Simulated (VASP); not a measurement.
# ZrZn (Pm-3m) in VASP: further runs, part 3 of 3

VASP 6.6.1. Earlier steps stand in the parts before.

## 7. Electric field gradients, PBEsol (18.75 Å³/atom)

This run uses another cell than the first one, of 18.75 Å³/atom.

INCAR

```
PREC = Accurate
ENCUT = 520
EDIFF = 1E-8
ISMEAR = -1
SIGMA = 0.08
LREAL = False
LASPH = True
NELM = 100
ALGO = Normal
ISIF = 2
LWAVE = False
LCHARG = False
GGA = PS
LEFG = True
NBANDS = 19
```

KPOINTS

```
regular mesh
0
Gamma
  10 10 10
```

POSCAR

```
ZrZn
1.0
    3.3470831379      0.0000000000      0.0000000000
    0.0000000000      3.3470831379      0.0000000000
    0.0000000000      0.0000000000      3.3470831379
Zr Zn
1 1
Direct
    0.5000000000      0.5000000000      0.5000000000
    0.0000000000      0.0000000000      0.0000000000
```

Potentials or basis: VASP PAW PBE potentials, release 64 (Zr_sv, Zn).

Run with:

```
> cat potpaw_PBE.64/Zr_sv/POTCAR potpaw_PBE.64/Zn/POTCAR > POTCAR
> mpirun -np 1 vasp_std > vasp.out
```

OUTCAR:

```text
PREC = Accurate
   ENCUT = 520
   EDIFF = 1E-8
   ISMEAR = -1
   LREAL = False
   LASPH = True
   NELM = 100
   ISIF = 2
   GGA = PS

 ion  position               nearest neighbor table
   1  0.500  0.500  0.500-   2 2.90   2 2.90   2 2.90   2 2.90   2 2.90   2 2.90   2 2.90   2 2.90

   2  0.000  0.000  0.000-   1 2.90   1 2.90   1 2.90   1 2.90   1 2.90   1 2.90   1 2.90   1 2.90

  LATTYP: Found a simple cubic cell.
 ALAT       =     3.3470831379

  Lattice vectors:

 A1 = (   3.3470831379,   0.0000000000,   0.0000000000)
 A2 = (   0.0000000000,   3.3470831379,   0.0000000000)
 A3 = (   0.0000000000,   0.0000000000,   3.3470831379)

Analysis of symmetry for initial positions (statically):
=====================================================================
 Subroutine PRICEL returns:
 Original cell was already a primitive cell.

 Routine SETGRP: Setting up the symmetry group for a
 simple cubic supercell.

 Subroutine GETGRP returns: Found 48 space group operations
 (whereof 48 operations were pure point group operations)
 out of a pool of 48 trial point group operations.

The static configuration has the point symmetry O_h .

Analysis of symmetry for dynamics (positions and initial velocities):
=====================================================================
 Subroutine PRICEL returns:
 Original cell was already a primitive cell.

 Routine SETGRP: Setting up the symmetry group for a
 simple cubic supercell.

 Subroutine GETGRP returns: Found 48 space group operations
 (whereof 48 operations were pure point group operations)
 out of a pool of 48 trial point group operations.

The dynamic configuration has the point symmetry O_h .

 Subroutine INISYM returns: Found 48 space group operations
 (whereof 48 operations are pure point group operations),
 and found     1 'primitive' translations

----------------------------------------------------------------------------------------

                                     Primitive cell

  volume of cell :      37.4973

  direct lattice vectors                    reciprocal lattice vectors
     3.347083138  0.000000000  0.000000000     0.298767601  0.000000000  0.000000000
     0.000000000  3.347083138  0.000000000     0.000000000  0.298767601  0.000000000
     0.000000000  0.000000000  3.347083138     0.000000000  0.000000000  0.298767601

  length of vectors
     3.347083138  3.347083138  3.347083138     0.298767601  0.298767601  0.298767601

  position of ions in fractional coordinates (direct lattice)
     0.500000000  0.500000000  0.500000000
     0.000000000  0.000000000  0.000000000

  ion indices of the primitive-cell ions
   primitive index   ion index
                 1           1
                 2           2

----------------------------------------------------------------------------------------

 KPOINTS: regular mesh

Automatic generation of k-mesh.
[... 70 lines left out ...]
   IBRION =     -1    ionic relax: 0-MD 1-quasi-New 2-CG
   NFREE  =      0    steps in history (QN), initial steepest desc. (CG)
   ISIF   =      2    stress and relaxation
   ISYM   =      2    0-nonsym 1-usesym 2-fastsym
   POTIM  = 0.5000    time-step for ionic-motion
   TEBEG  =    0.0;   TEEND  =   0.0 temperature during run
   PSTRESS=    0.0 pullay stress
   NELECT =      24.0000    total number of electrons
   NUPDOWN=      -1.0000    fix difference up-down
   EMIN   =  10.00;   EMAX   =-10.00  energy-range for DOS
   EFERMI =   0.00;   METHOD = LEGACY
   ISMEAR =    -1;   SIGMA  =   0.08  broadening in eV -4-tet -1-fermi 0-gaus
   EFERMI_NEDOS =   21; number of points for ismear=-14 and -15
   IALGO  =     38    algorithm
   IMIX   =      4    mixing-type and parameters
     AMIX     =   0.40;   BMIX     =  1.00
     AMIX_MAG =   1.60;   BMIX_MAG =  1.00
  volume/ion in A,a.u.               =      18.75       126.52
  Fermi-wavevector in a.u.,A,eV,Ry     =   1.410843  2.666107 27.082104  1.990478
  Thomas-Fermi vector in A             =   2.532756
   LORBIT       =      0    0 simple, 1 ext, 2 COOP (PROOUT), +10 PAW based schemes
   GGA     = PS    functional components
   LHFCALC =     F    Hartree Fock is set to
   AEXX    =    0.0000 exact exchange contribution
   IVDW    =     0    specifies the selected vdW correction
   LEPSILON=     F    determine dielectric tensor
   LRPA    =     F    only Hartree local field effects (RPA)
 non-spin polarized calculation
  energy-cutoff  :      520.00
  volume of cell :       37.50
 maximum number of plane-waves:      1024
 NGX is ok and might be reduce to    28
   NGX = 13   NGY = 13   NGZ = 13

 number of electron      23.9999988 magnetization

 Free energy of the ion-electron system (eV)
  ---------------------------------------------------
  ext. energy  EPLUGINS =         0.00000000
  ---------------------------------------------------
  free energy    TOTEN  =       -11.24338936 eV

  energy without entropy =      -11.22881434  energy(sigma->0) =      -11.23610185

 E-fermi :   6.5613     XC(G=0): -11.5405

 val. band max:        6.4601300694   @ k =   0.5000   0.2000   0.0000
 cond. band min:       6.5981802273   @ k =   0.5000   0.3000   0.0000
 fundamental gap:      0.1380501580
 Fermi energy:         6.5613123422

 k-point     1 :       0.0000    0.0000    0.0000
  band No.  band energies     occupation
      1     -42.2798      2.00000
      2     -20.1675      2.00000
      3     -20.1675      2.00000
      4     -20.1675      2.00000
      5      -1.2750      2.00000
      6      -0.6891      2.00000
[... 505 lines left out ...]
      6      -0.4978      2.00000
[... 11 lines left out ...]
     18      14.9596      0.00000
     19      17.2498      0.00000

 [... further k-points ...]

------------------------ aborting loop because EDIFF is reached ----------------------------------------

  FORCE on cell =-STRESS in cart. coord.  units (eV):
  Direction    XX          YY          ZZ          XY          YZ          ZX
  --------------------------------------------------------------------------------------
  -------------------------------------------------------------------------------------
  Total       -1.1769696     -1.1769696     -1.1769696     -0.0000000      0.0000000     -0.0000000
  in kB      -50.2893863    -50.2893863    -50.2893863     -0.0000000      0.0000000     -0.0000000
  external PRESSURE =     -50.2893863 kB  Pullay stress =       0.0000000 kB

 VOLUME and BASIS-vectors are now :
 -----------------------------------------------------------------------------
  energy-cutoff  :      520.00
  volume of cell :       37.50
      direct lattice vectors                 reciprocal lattice vectors
     3.347083138  0.000000000  0.000000000     0.298767601  0.000000000  0.000000000
     0.000000000  3.347083138  0.000000000     0.000000000  0.298767601  0.000000000
     0.000000000  0.000000000  3.347083138     0.000000000  0.000000000  0.298767601

 POSITION                                       TOTAL-FORCE (eV/Angst)
 -----------------------------------------------------------------------------------
      1.67354      1.67354      1.67354         0.000000      0.000000      0.000000
      0.00000      0.00000      0.00000         0.000000      0.000000      0.000000
 -----------------------------------------------------------------------------------
    total drift:                               -0.000000      0.000000      0.000000

  FREE ENERGIE OF THE ION-ELECTRON SYSTEM (eV)
  ---------------------------------------------------
  free  energy   TOTEN  =       -11.2433893600 eV

  energy  without entropy=      -11.2288143410  energy(sigma->0) =      -11.23610185

 Electric field gradients (V/A^2)
---------------------------------------------------------------------
 ion       V_xx      V_yy      V_zz      V_xy      V_xz      V_yz
---------------------------------------------------------------------
   1       0.000    -0.000    -0.000     0.000     0.000    -0.000
   2       0.000     0.000     0.000    -0.000    -0.000    -0.000
---------------------------------------------------------------------

 Electric field gradients after diagonalization (V/A^2)
 (convention: |V_zz| > |V_xx| > |V_yy|)
----------------------------------------------------------------------
 ion       V_xx      V_yy      V_zz     asymmetry (V_yy - V_xx)/ V_zz
----------------------------------------------------------------------
   1       0.000    -0.000    -0.000       0.033
   2       0.000     0.000     0.000      -0.563
----------------------------------------------------------------------

           NMR quadrupolar parameters

 Cq : quadrupolar parameter    Cq=e*Q*V_zz/h
 eta: asymmetry parameters     (V_yy - V_xx)/ V_zz
 Q  : nuclear electric quadrupole moment in mb (millibarn)
----------------------------------------------------------------------
 ion       Cq(MHz)       eta       Q (mb)
----------------------------------------------------------------------
   1      -0.000       0.033       1.000
   2       0.000      -0.563       1.000
----------------------------------------------------------------------
```

OSZICAR:

```text
N       E                     dE             d eps       ncg     rms          rms(c)
DAV:   1     0.190980630024E+03    0.19098E+03   -0.12978E+04  2144   0.161E+03
DAV:   2     0.156668759127E+01   -0.18941E+03   -0.18440E+03  2225   0.367E+02
DAV:   3    -0.114803644804E+02   -0.13047E+02   -0.12882E+02  3328   0.919E+01
DAV:   4    -0.119810195939E+02   -0.50066E+00   -0.49584E+00  2749   0.120E+01
DAV:   5    -0.119903312198E+02   -0.93116E-02   -0.93084E-02  2749   0.161E+00    0.111E+01
DAV:   6    -0.113251629566E+02    0.66517E+00   -0.16498E+00  2674   0.188E+01    0.453E+00
DAV:   7    -0.112519681551E+02    0.73195E-01   -0.34713E-01  2833   0.535E+00    0.109E+00
DAV:   8    -0.112451092210E+02    0.68589E-02   -0.33581E-02  2516   0.250E+00    0.707E-01
DAV:   9    -0.112434761177E+02    0.16331E-02   -0.82470E-03  2496   0.931E-01    0.613E-02
DAV:  10    -0.112433813721E+02    0.94746E-04   -0.57957E-04  2652   0.203E-01    0.428E-02
DAV:  11    -0.112433890860E+02   -0.77139E-05   -0.24252E-05  3019   0.608E-02    0.828E-03
DAV:  12    -0.112433893618E+02   -0.27579E-06   -0.20026E-06  2694   0.187E-02    0.128E-03
DAV:  13    -0.112433893600E+02    0.17776E-08   -0.72659E-08  2945   0.290E-03
   1 F= -.11243389E+02 E0= -.11236102E+02  d E =-.145750E-01
```

Wall time 40 s (1 thread of Intel Xeon 8481C, shared host); peak memory 0.18 GiB.

Results:

```yaml
Free_energy: -11.2434 eV
Pressure: -5.0 GPa
Band_gap_on_the_k_mesh: zero (bands 12 and 13 overlap by 0.32 eV)
Largest_electric_field_gradient_by_atom: under 0.05 V/Å² on every atom
```

Caveat: the cell stands under tension; the PAW data sets were made with another functional, which shifts forces and pressure a little.

## 8. Overview

| cell | gap on the mesh (eV) | pressure (GPa) |
| --- | --- | --- |
| a = 3.325 Å, 2 atoms | none | -3.0 |
| a = 3.358 Å, 2 atoms | none | -6.0 |
| a = 3.347 Å, 2 atoms | none | -5.0 |
| a = 3.380 Å, 2 atoms | none | -7.6 |
| a = 3.401 Å, 2 atoms | none | -9.2 |

Alike in all rows: task electric field gradients; level PBEsol; potentials or basis VASP PAW PBE potentials, release 64 (Zr_sv, Zn); no spin polarisation; k mesh 10 × 10 × 10; cutoff (eV) 520; smearing fermi-dirac 0.08 eV.

Caveats: the cell stands under tension; the PAW data sets were made with another functional, which shifts forces and pressure a little.

Total energies depend on the potentials used, so only differences within one code and one set of settings carry meaning.

The gap in the log of VASP goes by the Fermi energy; the results here count the filled bands.